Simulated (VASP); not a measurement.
# Li3Mg (Pm) in VASP: single point with PBEsol

Aim: the single point of Li3Mg with PBEsol.

All numbers are computed with VASP 6.6.1; they aren't measurements. Logs are shortened: lines on timing, memory, paths and dates and some standing lists are left out, and cuts for length are marked.

## (1) The cell of the first run

Symmetry: Pm, No. 6, monoclinic system. Conventional cell: a = 3.051 Å, b = 5.055 Å, c = 5.277 Å, α = 90.00°, β = 90.00°, γ = 90.00°. Li (site symmetry m) has 10 Li at 3.04 to 3.07 Å and 2 Mg at 3.13 Å within 4.0 Å. Within 3.9 Å of Li (site symmetry m) lie 4 Mg at 2.99 to 3.14 Å and 8 Li at 3.04 to 3.11 Å. Within 3.9 Å of Li (site symmetry m) lie 4 Mg at 2.94 to 3.16 Å and 8 Li at 3.05 to 3.11 Å. Within 3.9 Å of Mg (site symmetry m) lie 10 Li at 2.94 to 3.16 Å and 2 Mg at 3.05 Å.

## (2) Single point, PBEsol (one atom moved)

The input, INCAR:

```
PREC = Accurate
ENCUT = 520
EDIFF = 1E-7
ISMEAR = 0
SIGMA = 0.1
LREAL = False
LASPH = True
NELM = 60
ALGO = Fast
ISIF = 2
LWAVE = False
LCHARG = False
GGA = PS
NBANDS = 14
```

The input, KPOINTS:

```
regular mesh
0
Gamma
  14 8 8
```

The input, POSCAR:

```
Li3Mg
1.0
    3.0512552300      0.0000000000      0.0000000000
    0.0000000000      5.0552671200      0.0000000000
    0.0000000000      0.0000000000      5.2769431000
Li Mg
3 1
Direct
    0.0000000000      0.0000000000      0.9945255000
    0.5000000000      0.0000000000      0.4934036100
    0.5000000000      0.5000000000      0.8360069900
    0.0491600960      0.5000000000      0.3427309000
```

Potentials or basis: VASP PAW PBE potentials, release 64 (Li_sv, Mg).

Launch:

```bash
$ cat potpaw_PBE.64/Li_sv/POTCAR potpaw_PBE.64/Mg/POTCAR > POTCAR
$ mpirun -np 1 vasp_std > vasp.out
```

OUTCAR:

```text
PREC = Accurate
   ENCUT = 520
   EDIFF = 1E-7
   ISMEAR = 0
   LREAL = False
   LASPH = True
   NELM = 60
   ISIF = 2
   GGA = PS

 ion  position               nearest neighbor table
   1  0.000  0.000  0.995-   4 3.13   4 3.13
   2  0.500  0.000  0.493-   4 2.99   4 2.99
   3  0.500  0.500  0.836-   4 2.94   4 3.01   4 3.10
   4  0.049  0.500  0.343-   3 2.94   2 2.99   2 2.99   3 3.01   3 3.10   1 3.13   1 3.13

  LATTYP: Found a simple orthorhombic cell.
 ALAT       =     3.0512552300
 B/A-ratio  =     1.6567827792
 C/A-ratio  =     1.7294335289

  Lattice vectors:

 A1 = (   3.0512552300,   0.0000000000,   0.0000000000)
 A2 = (   0.0000000000,   5.0552671200,   0.0000000000)
 A3 = (   0.0000000000,   0.0000000000,   5.2769431000)

Analysis of symmetry for initial positions (statically):
=====================================================================
 Subroutine PRICEL returns:
 Original cell was already a primitive cell.

 Routine SETGRP: Setting up the symmetry group for a
 simple orthorhombic supercell.

 Subroutine GETGRP returns: Found  2 space group operations
 (whereof  2 operations were pure point group operations)
 out of a pool of  8 trial point group operations.

The static configuration has the point symmetry C_1h.

Analysis of symmetry for dynamics (positions and initial velocities):
=====================================================================
 Subroutine PRICEL returns:
 Original cell was already a primitive cell.

 Routine SETGRP: Setting up the symmetry group for a
 simple orthorhombic supercell.

 Subroutine GETGRP returns: Found  2 space group operations
 (whereof  2 operations were pure point group operations)
 out of a pool of  8 trial point group operations.

The dynamic configuration has the point symmetry C_1h.

 Subroutine INISYM returns: Found  2 space group operations
 (whereof  2 operations are pure point group operations),
 and found     1 'primitive' translations

----------------------------------------------------------------------------------------

                                     Primitive cell

  volume of cell :      81.3964

  direct lattice vectors                    reciprocal lattice vectors
     3.051255230  0.000000000  0.000000000     0.327733973  0.000000000  0.000000000
     0.000000000  5.055267120  0.000000000     0.000000000  0.197813484  0.000000000
     0.000000000  0.000000000  5.276943100     0.000000000  0.000000000  0.189503654

  length of vectors
     3.051255230  5.055267120  5.276943100     0.327733973  0.197813484  0.189503654

  position of ions in fractional coordinates (direct lattice)
     0.000000000  0.000000000  0.994525500
     0.500000000  0.000000000  0.493403610
     0.500000000  0.500000000  0.836006990
     0.049160096  0.500000000  0.342730900

  ion indices of the primitive-cell ions
   primitive index   ion index
                 1           1
                 2           2
                 3           3
                 4           4

----------------------------------------------------------------------------------------

 KPOINTS: regular mesh

Automatic generation of k-mesh.
 Grid dimensions read from file:
 generate k-points for:   14    8    8

 Generating k-lattice:

  Cartesian coordinates                     Fractional coordinates (reciprocal lattice)
     0.023409570  0.000000000  0.000000000     0.071428571  0.000000000  0.000000000
     0.000000000  0.024726685  0.000000000     0.000000000  0.125000000  0.000000000
     0.000000000  0.000000000  0.023687957     0.000000000  0.000000000  0.125000000

  Length of vectors
     0.023409570  0.024726685  0.023687957

  Shift w.r.t. Gamma in fractional coordinates (k-lattice)
     0.000000000  0.000000000  0.000000000

 Subroutine IBZKPT returns following result:
 ===========================================

 Found    290 irreducible k-points:

 Following reciprocal coordinates:
            Coordinates               Weight
  0.000000  0.000000  0.000000      1.000000
  0.071429  0.000000  0.000000      2.000000
  0.142857  0.000000  0.000000      2.000000
  0.214286  0.000000  0.000000      2.000000
  0.285714  0.000000  0.000000      2.000000
  0.357143  0.000000  0.000000      2.000000
[... 16 lines left out ...]
  0.428571  0.250000  0.000000      4.000000
  0.500000  0.250000  0.000000      2.000000
 [... further k-points ...]
   k-points           NKPTS =    290   k-points in BZ     NKDIM =    290   number of bands    NBANDS=     14
   number of dos      NEDOS =    301   number of ions     NIONS =      4
   total plane-waves  NPLWV =  38400
   dimension x,y,z NGX =    24 NGY =   40 NGZ =   40
   dimension x,y,z NGXF=    48 NGYF=   80 NGZF=   80
   ions per type =               3   1
   NGX,Y,Z   is equivalent  to a cutoff of  13.08, 13.15, 12.60 a.u.
   NGXF,Y,Z  is equivalent  to a cutoff of  26.15, 26.31, 25.20 a.u.
 SYSTEM =  unknown system
   PREC   = accura    normal or accurate (medium, high low for compatibility)
   ISTART =      0    job   : 0-new  1-cont  2-samecut
   ICHARG =      2    charge: 1-file 2-atom 10-const
   ISPIN  =      1    spin polarized calculation?
   LNONCOLLINEAR =      F non collinear calculations
   LSORBIT =      F    spin-orbit coupling
   LASPH  =      T    aspherical Exc in radial PAW
   ENCUT  =  520.0 eV  38.22 Ry    6.18 a.u.   5.67  9.40  9.81*2*pi/ulx,y,z
   NELM   =     60;   NELMIN=  2; NELMDL= -5     # of ELM steps
   EDIFF  = 0.1E-06   stopping-criterion for ELM
   LREAL  =      F    real-space projection
   EDIFFG = 0.1E-05   stopping-criterion for IOM
   NSW    =      0    number of steps for IOM
   IBRION =     -1    ionic relax: 0-MD 1-quasi-New 2-CG
   NFREE  =      0    steps in history (QN), initial steepest desc. (CG)
   ISIF   =      2    stress and relaxation
   ISYM   =      2    0-nonsym 1-usesym 2-fastsym
   POTIM  = 0.5000    time-step for ionic-motion
   TEBEG  =    0.0;   TEEND  =   0.0 temperature during run
   PSTRESS=    0.0 pullay stress
   NELECT =      11.0000    total number of electrons
   NUPDOWN=      -1.0000    fix difference up-down
   EMIN   =  10.00;   EMAX   =-10.00  energy-range for DOS
   EFERMI =   0.00;   METHOD = LEGACY
   ISMEAR =     0;   SIGMA  =   0.10  broadening in eV -4-tet -1-fermi 0-gaus
   EFERMI_NEDOS =   21; number of points for ismear=-14 and -15
   IALGO  =     68    algorithm
   IMIX   =      4    mixing-type and parameters
     AMIX     =   0.40;   BMIX     =  1.00
     AMIX_MAG =   1.60;   BMIX_MAG =  1.00
  volume/ion in A,a.u.               =      20.35       137.32
  Fermi-wavevector in a.u.,A,eV,Ry     =   0.840112  1.587582  9.602839  0.705789
  Thomas-Fermi vector in A             =   1.954441
   LORBIT       =      0    0 simple, 1 ext, 2 COOP (PROOUT), +10 PAW based schemes
   GGA     = PS    functional components
   LHFCALC =     F    Hartree Fock is set to
   AEXX    =    0.0000 exact exchange contribution
   IVDW    =     0    specifies the selected vdW correction
   LEPSILON=     F    determine dielectric tensor
   LRPA    =     F    only Hartree local field effects (RPA)
 non-spin polarized calculation
 RMM-DIIS sequential band-by-band and
 Gauss-broadening in eV      SIGMA  =   0.10
  energy-cutoff  :      520.00
  volume of cell :       81.40
 maximum number of plane-waves:      2210
 NGX is ok and might be reduce to    24
   NGX = 11   NGY = 19   NGZ = 19

 number of electron      11.0000024 magnetization

 Free energy of the ion-electron system (eV)
  ---------------------------------------------------
  ext. energy  EPLUGINS =         0.00000000
  ---------------------------------------------------
  free energy    TOTEN  =        -7.72458534 eV

  energy without entropy =       -7.71543213  energy(sigma->0) =       -7.72000874

 E-fermi :   1.1611     XC(G=0):  -7.5255

 val. band max:        1.1524238628   @ k =   0.5000   0.3750   0.5000
 cond. band min:       1.1616424674   @ k =   0.1429   0.2500   0.0000
 fundamental gap:      0.0092186046
 Fermi energy:         1.1611154265

 k-point     1 :       0.0000    0.0000    0.0000
  band No.  band energies     occupation
      1     -44.7370      2.00000
      2     -44.5392      2.00000
      3     -44.5341      2.00000
      4      -3.6157      2.00000
      5       0.6005      2.00000
      6       0.6454      2.00000
      7       1.5624      0.00000
      8       2.9938      0.00000
      9       5.3791      0.00000
     10       6.4152      0.00000
     11       6.5111      0.00000
     12       8.2736      0.00000
     13       9.6117      0.00000
     14      13.5467      0.00000

 k-point     2 :       0.0714    0.0000    0.0000
  band No.  band energies     occupation
      1     -44.7367      2.00000
      2     -44.5389      2.00000
      3     -44.5337      2.00000
      4      -3.5436      2.00000
      5       0.6768      2.00000
      6       0.7244      2.00000
      7       1.6260      0.00000
      8       3.0372      0.00000
      9       5.4569      0.00000
     10       6.4915      0.00000
     11       6.5249      0.00000
     12       7.5295      0.00000
     13       9.9457      0.00000
     14      12.8959      0.00000
[... 343 lines left out ...]
      1     -44.7304      2.00000
      2     -44.5324      2.00000
      3     -44.5285      2.00000
      4      -0.8061      2.00000
      5       1.1478      1.14937
      6       1.7568      0.00000
      7       3.0314      0.00000
      8       3.6809      0.00000
      9       5.0733      0.00000
     10       5.8596      0.00000
     11       5.9015      0.00000
     12       6.6375      0.00000
     13       7.3150      0.00000
     14       7.8019      0.00000

 k-point    24 :       0.5000    0.2500    0.0000
  band No.  band energies     occupation
      1     -44.7300      2.00000
      2     -44.5320      2.00000
      3     -44.5282      2.00000
      4      -0.0965      2.00000
      5       0.3298      2.00000
      6       2.4575      0.00000
      7       2.5144      0.00000
      8       4.5132      0.00000
      9       4.7463      0.00000
     10       5.4734      0.00000
     11       5.5954      0.00000
     12       7.0054      0.00000
     13       7.0817      0.00000
     14       8.1442      0.00000

 [... further k-points ...]

------------------------ aborting loop because EDIFF is reached ----------------------------------------

  FORCE on cell =-STRESS in cart. coord.  units (eV):
  Direction    XX          YY          ZZ          XY          YZ          ZX
  --------------------------------------------------------------------------------------
  -------------------------------------------------------------------------------------
  Total        0.1340856     -0.1443574     -0.1568306      0.0000000      0.0000000      0.1622319
  in kB        2.6392924     -2.8414807     -3.0869974      0.0000000      0.0000000      3.1933157
  external PRESSURE =      -1.0963952 kB  Pullay stress =       0.0000000 kB

 VOLUME and BASIS-vectors are now :
 -----------------------------------------------------------------------------
  energy-cutoff  :      520.00
  volume of cell :       81.40
      direct lattice vectors                 reciprocal lattice vectors
     3.051255230  0.000000000  0.000000000     0.327733973  0.000000000  0.000000000
     0.000000000  5.055267120  0.000000000     0.000000000  0.197813484  0.000000000
     0.000000000  0.000000000  5.276943100     0.000000000  0.000000000  0.189503654

 POSITION                                       TOTAL-FORCE (eV/Angst)
 -----------------------------------------------------------------------------------
      0.00000      0.00000      5.24805        -0.034053      0.000000      0.006850
      1.52563      0.00000      2.60366         0.105311      0.000000      0.009092
      1.52563      2.52763      4.41156         0.103740      0.000000      0.032199
      0.15000      2.52763      1.80857        -0.174998      0.000000     -0.048141
 -----------------------------------------------------------------------------------
    total drift:                                0.000000     -0.000000     -0.000396

  FREE ENERGIE OF THE ION-ELECTRON SYSTEM (eV)
  ---------------------------------------------------
  free  energy   TOTEN  =        -7.7245853436 eV

  energy  without entropy=       -7.7154321324  energy(sigma->0) =       -7.72000874
```

Run time: 13 min. Hardware: 1 thread of Oxide Virtual Turin-like, shared host; peak memory 0.38 GiB.

Results:

| Quantity | Value |
| --- | --- |
| Free energy | -7.7246 eV |
| Largest force | 0.181 eV/Å |
| Band gap on the k mesh | zero (an odd number of electrons rules out a gap without spin polarisation) |

Forces in eV/Å, atoms in the order of the input:
```
Li  -0.034  0.000  0.007
Li   0.105  0.000  0.009
Li   0.104  0.000  0.032
Mg  -0.175  0.000 -0.048
```

Levels at points of the mesh, in eV from the Fermi level:
```
           k point  band 2  band 3  band 4  band 5  band 6  band 7  band 8  band 9
(0.00, 0.00, 0.00)  -45.70  -45.70   -4.78   -0.56   -0.52    0.40    1.83    4.22
(0.50, 0.00, 0.00)  -45.69  -45.69   -1.55   -1.08    2.62    2.76    3.16    3.25
(0.00, 0.50, 0.00)  -45.70  -45.70   -4.12   -2.74    0.11    0.56    2.18    3.08
(0.50, 0.50, 0.00)  -45.69  -45.69   -0.67   -0.33    0.20    0.36    3.65    4.30
(0.00, 0.00, 0.50)  -45.70  -45.70   -4.23   -2.78    0.59    1.00    2.01    2.86
(0.50, 0.00, 0.50)  -45.69  -45.69   -0.78   -0.67    0.16    0.67    4.02    4.31
(0.00, 0.50, 0.50)  -45.70  -45.70   -3.62   -1.88   -1.82   -1.51    6.24    6.94
(0.50, 0.50, 0.50)  -45.69  -45.69   -0.22    0.36    0.38    0.61    1.03    2.88
```

Caveat: the cell differs from its parent crystal (one atom moved); the cutoff is under 1.25 times the usual one of these potentials, so pressure, stress and relaxed cells hold a basis-set (Pulay) error; the PAW data sets were made with another functional, which shifts forces and pressure a little.
